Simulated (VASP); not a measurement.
Crystal: Sc3TlB.

```
Tl Sc B
1.0
     4.52000    0.00000    0.00000
     0.00000    4.52000    0.00000
     0.00000    0.00000    4.52000
Tl Sc B
1 3 1
Cartesian
  0.0000 0.0000 0.0000
  2.2600 2.2600 0.0000
  2.2600 0.0000 2.2600
  0.0000 2.2600 2.2600
  2.2600 2.2600 2.2600
```

```yaml
Program: VASP 6.6.1
Task: relaxation of cell and atoms
Functional: r2SCAN
Dispersion: rVV10
Potentials_or_basis: VASP PAW PBE potentials, release 64 (Tl_d, Sc_sv, B)
Cutoff: 600 eV
k_mesh: 6 × 6 × 6
Occupations: methfessel-paxton, width 0.1 eV
Spin: no spin polarisation
```

At the start: pressure 9.8 GPa; volume 18.47 Å³/atom.

Question: Where does the relaxation end?

Answer: Over 3 steps the energy falls by 52.3 meV/atom and the volume is 20.33 Å³/atom (+10.1 %); space group Pm-3m (No. 221, to 0.05 Å).

The path:
```
step  energy change (eV)  largest force (eV/Å)  pressure (GPa)  volume (Å³)
   1              0.0000                0.0000            9.76        92.35
   2             -0.1618                0.0000           -4.61       108.22
   3             -0.2617                0.0000           -0.01       101.67
```

Final structure:
```
Tl Sc B
1.0
     4.66735    0.00000    0.00000
     0.00000    4.66735    0.00000
     0.00000    0.00000    4.66735
Tl Sc B
1 3 1
Direct
  0.00000 0.00000 0.00000
  0.50000 0.50000 0.00000
  0.50000 0.00000 0.50000
  0.00000 0.50000 0.50000
  0.50000 0.50000 0.50000
```

Caveat: the PAW data sets were made with another functional, which shifts forces and pressure a little; the volume moved by +10 % from the deposited cell, more than functionals usually miss; pairwise dispersion overbinds metals, which lowers pressure and volume.

Time and hardware: the VASP run behind this (5 atoms in its input) needed 8.7 min on one MPI rank of Intel Xeon Platinum 8488C (Sapphire Rapids). Command: `mpirun -np 1 vasp_std > vasp.out`. The host was shared with other jobs, which can slow a run.
